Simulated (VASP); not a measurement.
# SrIr2 (Fd-3m) in VASP: notebook

Runs on SrIr2. Level: PBEsol. Tasks: single point.

Program: VASP 6.6.1. These are calculated values, not measurements. Logs are shortened: lines on timing, memory, paths and dates and some standing lists are left out, and cuts for length are marked.

**1. The cell of the first run**

Symmetry: Fd-3m, No. 227, cubic system. The conventional cell has a = 7.483 Å, b = 7.483 Å, c = 7.483 Å, α = 90.00°, β = 90.00°, γ = 90.00°. Within 4.1 Å of Sr (site symmetry -43m) lie 12 Ir at 3.10 Å and 4 Sr at 3.24 Å. Ir (site symmetry -3m) has 6 Ir at 2.65 Å and 6 Sr at 3.10 Å within 3.5 Å.

**2. Single point, PBEsol (volume scaled by 0.94)**

File INCAR:

```
ALGO     = Fast           # electronic algorithm
EDIFF    = 1E-7           # SCF threshold, eV
ENCUT    = 520            # plane-wave cutoff, eV
GGA      = PS             # functional
ISIF     = 2              # what is computed and relaxed
ISMEAR   = 0              # smearing method
LASPH    = T              # aspherical terms in the spheres
LCHARG   = F              # write CHGCAR
LREAL    = F              # projectors in reciprocal space
LWAVE    = F              # write WAVECAR
NBANDS   = 37             # bands
NELM     = 60             # most SCF steps
PREC     = Accurate       # precision mode
SIGMA    = 0.1            # smearing width, eV
```

File KPOINTS:

```
k-points
0
Gamma
  8 8 8
```

File POSCAR:

```
SrIr2
1.0
    0.0000000000      3.7415834197      3.7415834197
    3.7415834197      0.0000000000      3.7415834197
    3.7415834197      3.7415834197      0.0000000000
Sr Ir
2 4
Direct
    0.0000000000      0.0000000000      0.0000000000
    0.2500000000      0.2500000000      0.2500000000
    0.6250000000      0.6250000000      0.6250000000
    0.1250000000      0.6250000000      0.6250000000
    0.6250000000      0.6250000000      0.1250000000
    0.6250000000      0.1250000000      0.6250000000
```

Potentials or basis: VASP PAW PBE potentials, release 64 (Sr_sv, Ir).

The run is started by

```
$ cat potpaw_PBE.64/Sr_sv/POTCAR potpaw_PBE.64/Ir/POTCAR > POTCAR
$ mpirun -np 1 vasp_std > vasp.out
```

OUTCAR:

```text
EDIFF = 1E-7
   ENCUT = 520
   GGA = PS
   ISIF = 2
   ISMEAR = 0
   LASPH = T
   LREAL = F
   NELM = 60
   PREC = Accurate

 ion  position               nearest neighbor table
   1  0.000  0.000  0.000-   3 3.10   5 3.10   6 3.10   3 3.10   4 3.10   5 3.10   3 3.10   4 3.10
                             6 3.10   4 3.10   5 3.10   6 3.10   2 3.24   2 3.24   2 3.24   2 3.24
   2  0.250  0.250  0.250-   4 3.10   5 3.10   6 3.10   3 3.10   4 3.10   6 3.10   3 3.10   4 3.10
                             5 3.10   3 3.10   5 3.10   6 3.10   1 3.24   1 3.24   1 3.24   1 3.24
   3  0.625  0.625  0.625-   4 2.65   5 2.65   6 2.65   5 2.65   6 2.65   4 2.65   1 3.10   2 3.10
                             1 3.10   2 3.10   1 3.10   2 3.10
   4  0.125  0.625  0.625-   3 2.65   5 2.65   6 2.65   3 2.65   5 2.65   6 2.65   2 3.10   1 3.10
                             1 3.10   2 3.10   2 3.10   1 3.10
   5  0.625  0.625  0.125-   3 2.65   3 2.65   4 2.65   6 2.65   6 2.65   4 2.65   1 3.10   2 3.10
                             1 3.10   2 3.10   1 3.10   2 3.10
   6  0.625  0.125  0.625-   3 2.65   5 2.65   3 2.65   4 2.65   5 2.65   4 2.65   2 3.10   1 3.10
                             2 3.10   2 3.10   1 3.10   1 3.10

  LATTYP: Found a face centered cubic cell.
 ALAT       =     7.4831668394

  Lattice vectors:

 A1 = (   0.0000000000,   3.7415834197,   3.7415834197)
 A2 = (   3.7415834197,   0.0000000000,   3.7415834197)
 A3 = (   3.7415834197,   3.7415834197,   0.0000000000)

Analysis of symmetry for initial positions (statically):
=====================================================================
 Subroutine PRICEL returns:
 Original cell was already a primitive cell.

 Routine SETGRP: Setting up the symmetry group for a
 face centered cubic supercell.

 Subroutine GETGRP returns: Found 48 space group operations
 (whereof 24 operations were pure point group operations)
 out of a pool of 48 trial point group operations.

The static configuration has the point symmetry T_d .
 The point group associated with its full space group is O_h .

Analysis of symmetry for dynamics (positions and initial velocities):
=====================================================================
 Subroutine PRICEL returns:
 Original cell was already a primitive cell.

 Routine SETGRP: Setting up the symmetry group for a
 face centered cubic supercell.

 Subroutine GETGRP returns: Found 48 space group operations
 (whereof 24 operations were pure point group operations)
 out of a pool of 48 trial point group operations.

The dynamic configuration has the point symmetry T_d .
 The point group associated with its full space group is O_h .

 Subroutine INISYM returns: Found 48 space group operations
 (whereof 24 operations are pure point group operations),
 and found     1 'primitive' translations

----------------------------------------------------------------------------------------

                                     Primitive cell

  volume of cell :     104.7602

  direct lattice vectors                    reciprocal lattice vectors
     0.000000000  3.741583420  3.741583420    -0.133633263  0.133633263  0.133633263
     3.741583420  0.000000000  3.741583420     0.133633263 -0.133633263  0.133633263
     3.741583420  3.741583420  0.000000000     0.133633263  0.133633263 -0.133633263

  length of vectors
     5.291398017  5.291398017  5.291398017     0.231459601  0.231459601  0.231459601

  position of ions in fractional coordinates (direct lattice)
     0.000000000  0.000000000  0.000000000
     0.250000000  0.250000000  0.250000000
     0.625000000  0.625000000  0.625000000
     0.125000000  0.625000000  0.625000000
     0.625000000  0.625000000  0.125000000
     0.625000000  0.125000000  0.625000000

  ion indices of the primitive-cell ions
   primitive index   ion index
                 1           1
                 2           2
                 3           3
                 4           4
                 5           5
                 6           6

----------------------------------------------------------------------------------------

 KPOINTS: k-points

Automatic generation of k-mesh.
 Grid dimensions read from file:
 generate k-points for:    8    8    8

 Generating k-lattice:

  Cartesian coordinates                     Fractional coordinates (reciprocal lattice)
    -0.016704158  0.016704158  0.016704158     0.125000000  0.000000000  0.000000000
     0.016704158 -0.016704158  0.016704158     0.000000000  0.125000000  0.000000000
     0.016704158  0.016704158 -0.016704158     0.000000000  0.000000000  0.125000000

  Length of vectors
     0.028932450  0.028932450  0.028932450

  Shift w.r.t. Gamma in fractional coordinates (k-lattice)
     0.000000000  0.000000000  0.000000000

 Subroutine IBZKPT returns following result:
 ===========================================

 Found     29 irreducible k-points:

 Following reciprocal coordinates:
            Coordinates               Weight
  0.000000  0.000000  0.000000      1.000000
  0.125000  0.000000  0.000000      8.000000
  0.250000  0.000000  0.000000      8.000000
  0.375000  0.000000  0.000000      8.000000
  0.500000  0.000000  0.000000      4.000000
  0.125000  0.125000  0.000000      6.000000
[... 16 lines left out ...]
  0.500000  0.250000  0.125000     48.000000
 -0.375000  0.250000  0.125000     24.000000
 [... further k-points ...]
   k-points           NKPTS =     29   k-points in BZ     NKDIM =     29   number of bands    NBANDS=     37
   number of dos      NEDOS =    301   number of ions     NIONS =      6
   total plane-waves  NPLWV =  64000
   dimension x,y,z NGX =    40 NGY =   40 NGZ =   40
   dimension x,y,z NGXF=    80 NGYF=   80 NGZF=   80
   ions per type =               2   4
   NGX,Y,Z   is equivalent  to a cutoff of  12.57, 12.57, 12.57 a.u.
   NGXF,Y,Z  is equivalent  to a cutoff of  25.13, 25.13, 25.13 a.u.
 SYSTEM =  unknown system
   PREC   = accura    normal or accurate (medium, high low for compatibility)
   ISTART =      0    job   : 0-new  1-cont  2-samecut
   ICHARG =      2    charge: 1-file 2-atom 10-const
   ISPIN  =      1    spin polarized calculation?
   LNONCOLLINEAR =      F non collinear calculations
   LSORBIT =      F    spin-orbit coupling
   LASPH  =      T    aspherical Exc in radial PAW
   ENCUT  =  520.0 eV  38.22 Ry    6.18 a.u.   9.84  9.84  9.84*2*pi/ulx,y,z
   NELM   =     60;   NELMIN=  2; NELMDL= -5     # of ELM steps
   EDIFF  = 0.1E-06   stopping-criterion for ELM
   LREAL  =      F    real-space projection
   EDIFFG = 0.1E-05   stopping-criterion for IOM
   NSW    =      0    number of steps for IOM
   IBRION =     -1    ionic relax: 0-MD 1-quasi-New 2-CG
   NFREE  =      0    steps in history (QN), initial steepest desc. (CG)
   ISIF   =      2    stress and relaxation
   ISYM   =      2    0-nonsym 1-usesym 2-fastsym
   POTIM  = 0.5000    time-step for ionic-motion
   TEBEG  =    0.0;   TEEND  =   0.0 temperature during run
   PSTRESS=    0.0 pullay stress
   NELECT =      56.0000    total number of electrons
   NUPDOWN=      -1.0000    fix difference up-down
   EMIN   =  10.00;   EMAX   =-10.00  energy-range for DOS
   EFERMI =   0.00;   METHOD = LEGACY
   ISMEAR =     0;   SIGMA  =   0.10  broadening in eV -4-tet -1-fermi 0-gaus
   EFERMI_NEDOS =   21; number of points for ismear=-14 and -15
   IALGO  =     68    algorithm
   IMIX   =      4    mixing-type and parameters
     AMIX     =   0.40;   BMIX     =  1.00
     AMIX_MAG =   1.60;   BMIX_MAG =  1.00
  volume/ion in A,a.u.               =      17.46       117.83
  Fermi-wavevector in a.u.,A,eV,Ry     =   1.328634  2.510754 24.017939  1.765269
  Thomas-Fermi vector in A             =   2.457857
   LORBIT       =      0    0 simple, 1 ext, 2 COOP (PROOUT), +10 PAW based schemes
   GGA     = PS    functional components
   LHFCALC =     F    Hartree Fock is set to
   AEXX    =    0.0000 exact exchange contribution
   IVDW    =     0    specifies the selected vdW correction
   LEPSILON=     F    determine dielectric tensor
   LRPA    =     F    only Hartree local field effects (RPA)
 non-spin polarized calculation
 RMM-DIIS sequential band-by-band and
 Gauss-broadening in eV      SIGMA  =   0.10
  energy-cutoff  :      520.00
  volume of cell :      104.76
 maximum number of plane-waves:      2840
   NGX = 19   NGY = 19   NGZ = 19

 number of electron      55.9999998 magnetization

 Free energy of the ion-electron system (eV)
  ---------------------------------------------------
  ext. energy  EPLUGINS =         0.00000000
  ---------------------------------------------------
  free energy    TOTEN  =       -44.08634113 eV

  energy without entropy =      -44.05507118  energy(sigma->0) =      -44.07070615

 E-fermi :   6.7801     XC(G=0): -12.4688

 val. band max:        6.7725187082   @ k =   0.5000   0.1250   0.0000
 cond. band min:       6.8128449913   @ k =   0.5000   0.0000   0.0000
 fundamental gap:      0.0403262832
 Fermi energy:         6.7801073648

 k-point     1 :       0.0000    0.0000    0.0000
  band No.  band energies     occupation
      1     -27.0567      2.00000
      2     -26.7593      2.00000
      3      -9.6112      2.00000
      4      -9.6112      2.00000
      5      -9.6112      2.00000
      6      -8.9121      2.00000
[... 29 lines left out ...]
     36      11.7151      0.00000
     37      11.7151      0.00000

 k-point     2 :       0.1250    0.0000    0.0000
  band No.  band energies     occupation
      1     -27.0478      2.00000
      2     -26.7680      2.00000
      3      -9.6178      2.00000
      4      -9.6178      2.00000
      5      -9.6028      2.00000
      6      -8.9380      2.00000
[... 29 lines left out ...]
     36      11.5642      0.00000
     37      11.5654      0.00000
[... 838 lines left out ...]
     36      11.1105      0.00000
     37      11.3243      0.00000

 k-point    24 :      -0.3750    0.2500    0.1250
  band No.  band energies     occupation
      1     -26.9577      2.00000
      2     -26.8565      2.00000
      3      -9.8157      2.00000
      4      -9.6945      2.00000
      5      -9.4645      2.00000
      6      -9.0686      2.00000
[... 29 lines left out ...]
     36      11.1230      0.00000
     37      12.0164      0.00000

 [... further k-points ...]

------------------------ aborting loop because EDIFF is reached ----------------------------------------

  FORCE on cell =-STRESS in cart. coord.  units (eV):
  Direction    XX          YY          ZZ          XY          YZ          ZX
  --------------------------------------------------------------------------------------
  -------------------------------------------------------------------------------------
  Total        8.3985868      8.3985868      8.3985868     -0.0000000     -0.0000000     -0.0000000
  in kB      128.4459770    128.4459770    128.4459770     -0.0000000     -0.0000000     -0.0000000
  external PRESSURE =     128.4459770 kB  Pullay stress =       0.0000000 kB

 VOLUME and BASIS-vectors are now :
 -----------------------------------------------------------------------------
  energy-cutoff  :      520.00
  volume of cell :      104.76
      direct lattice vectors                 reciprocal lattice vectors
     0.000000000  3.741583420  3.741583420    -0.133633263  0.133633263  0.133633263
     3.741583420  0.000000000  3.741583420     0.133633263 -0.133633263  0.133633263
     3.741583420  3.741583420  0.000000000     0.133633263  0.133633263 -0.133633263

 POSITION                                       TOTAL-FORCE (eV/Angst)
 -----------------------------------------------------------------------------------
      0.00000      0.00000      0.00000         0.000000     -0.000000      0.000000
      1.87079      1.87079      1.87079        -0.000000      0.000000     -0.000000
      4.67698      4.67698      4.67698        -0.000000     -0.000000      0.000000
      4.67698      2.80619      2.80619        -0.000000     -0.000000      0.000000
      2.80619      2.80619      4.67698        -0.000000     -0.000000      0.000000
      2.80619      4.67698      2.80619        -0.000000     -0.000000      0.000000
 -----------------------------------------------------------------------------------
    total drift:                                0.000000      0.000000      0.000000

  FREE ENERGIE OF THE ION-ELECTRON SYSTEM (eV)
  ---------------------------------------------------
  free  energy   TOTEN  =       -44.0863411299 eV

  energy  without entropy=      -44.0550711791  energy(sigma->0) =      -44.07070615
```

Wall time 2.1 min (1 thread of Intel Xeon Platinum 8559C (Emerald Rapids), shared host); peak memory 0.29 GiB.

What came out:

| Quantity | Value |
| --- | --- |
| Free energy | -44.0863 eV |
| Pressure | 12.8 GPa |
| Band gap on the k mesh | zero (band 28 reaches 7.54 eV, above the bottom of band 29 at 6.57 eV) |

Caveat: the cell differs from its parent crystal (volume scaled by 0.94); the PAW data sets were made with another functional, which shifts forces and pressure a little; spin-orbit coupling is left out, which moves the levels of the heavy elements.

**3. Single point, PBEsol (volume scaled by 0.97)**

File INCAR:

```
SYSTEM = SrIr2
ALGO     = Fast           ! electronic algorithm
EDIFF    = 1E-6           ! SCF threshold, eV
ENCUT    = 520            ! plane-wave cutoff, eV
GGA      = PS             ! functional
ISIF     = 2              ! what is computed and relaxed
ISMEAR   = 0              ! smearing method
LASPH    = .TRUE.         ! aspherical terms in the spheres
LCHARG   = .FALSE.        ! write CHGCAR
LREAL    = .FALSE.        ! projectors in reciprocal space
LWAVE    = .FALSE.        ! write WAVECAR
NBANDS   = 37             ! bands
NELM     = 60             ! most SCF steps
PREC     = Accurate       ! precision mode
SIGMA    = 0.1            ! smearing width, eV
```

File KPOINTS:

```
k-points
0
G
  8 8 8
  0 0 0
```

POSCAR, as its differences from that of step 2:

```diff
@@ -2,5 +2,5 @@
 1.0
-    0.0000000000      3.7415834197      3.7415834197
-    3.7415834197      0.0000000000      3.7415834197
-    3.7415834197      3.7415834197      0.0000000000
+    0.0000000000      3.7809714028      3.7809714028
+    3.7809714028      0.0000000000      3.7809714028
+    3.7809714028      3.7809714028      0.0000000000
 Sr Ir
```

Potentials or basis: VASP PAW PBE potentials, release 64 (Sr_sv, Ir).

The run is started by

```
$ cat potpaw_PBE.64/Sr_sv/POTCAR potpaw_PBE.64/Ir/POTCAR > POTCAR
$ mpirun -np 1 vasp_std > vasp.out
```

Wall time 1.9 min (1 thread of Intel Xeon Platinum 8559C (Emerald Rapids), shared host); peak memory 0.29 GiB.

Results (log left out):

* Free energy: -44.2839 eV
* Pressure: 6.2 GPa
* Band gap on the k mesh: zero (band 28 reaches 7.21 eV, above the bottom of band 29 at 6.24 eV)

Levels at points of the mesh, in eV from the Fermi level:
```tsv
k point	band 24	band 25	band 26	band 27	band 28	band 29	band 30	band 31	band 32	band 33
(0.00, 0.00, 0.00)	-0.28	-0.20	-0.20	0.76	0.76	1.29	1.42	1.42	1.42	2.47
(0.50, 0.00, 0.00)	-1.78	-0.44	-0.44	-0.40	0.03	0.03	1.98	2.47	2.60	2.60
(0.50, 0.50, 0.00)	-2.13	-1.66	-1.66	-0.32	-0.32	-0.19	-0.19	1.96	1.96	4.24
```

Caveat: the cell differs from its parent crystal (volume scaled by 0.97); the PAW data sets were made with another functional, which shifts forces and pressure a little; spin-orbit coupling is left out, which moves the levels of the heavy elements.

**4. Single point, PBEsol**

This run uses another cell than the first one, of 18.57 Å³/atom, 1.064 times its volume.

File INCAR:

```
PREC = Accurate
ENCUT = 520
EDIFF = 1E-6
ISMEAR = 0
SIGMA = 0.1
LREAL = False
LASPH = True
NELM = 100
ALGO = Fast
ISIF = 2
LWAVE = False
LCHARG = False
GGA = PS
NBANDS = 37
```

File KPOINTS:

```
Automatic mesh
0
Gamma
  8 8 8
```

POSCAR, as its differences from that of step 3:

```diff
@@ -2,5 +2,5 @@
 1.0
-    0.0000000000      3.7809714028      3.7809714028
-    3.7809714028      0.0000000000      3.7809714028
-    3.7809714028      3.7809714028      0.0000000000
+    0.0000000000      3.8195554086      3.8195554086
+    3.8195554086      0.0000000000      3.8195554086
+    3.8195554086      3.8195554086      0.0000000000
 Sr Ir
```

The run is started by

```
$ cat potpaw_PBE.64/Sr_sv/POTCAR potpaw_PBE.64/Ir/POTCAR > POTCAR
$ mpirun -np 1 vasp_std > vasp.out
```

Wall time 1.8 min (1 thread of Intel Xeon Platinum 8559C (Emerald Rapids), shared host); peak memory 0.3 GiB.

It converged, with:

| Quantity | Value |
| --- | --- |
| Free energy | -44.3540 eV |
| Pressure | 0.6 GPa |
| Band gap on the k mesh | zero (band 28 reaches 6.93 eV, above the bottom of band 29 at 5.92 eV) |

Levels at points of the mesh, in eV from the Fermi level:
```
           k point  band 26  band 27  band 28  band 29  band 30  band 31
(0.00, 0.00, 0.00)    -0.18     0.83     0.83     1.26     1.40     1.40
(0.50, 0.00, 0.00)    -0.42    -0.37     0.03     0.03     1.93     2.34
(0.50, 0.50, 0.00)    -1.60    -0.30    -0.30    -0.18    -0.18     1.92
```

Caveat: the PAW data sets were made with another functional, which shifts forces and pressure a little; spin-orbit coupling is left out, which moves the levels of the heavy elements.

(Part 1 of 2 ends here.)
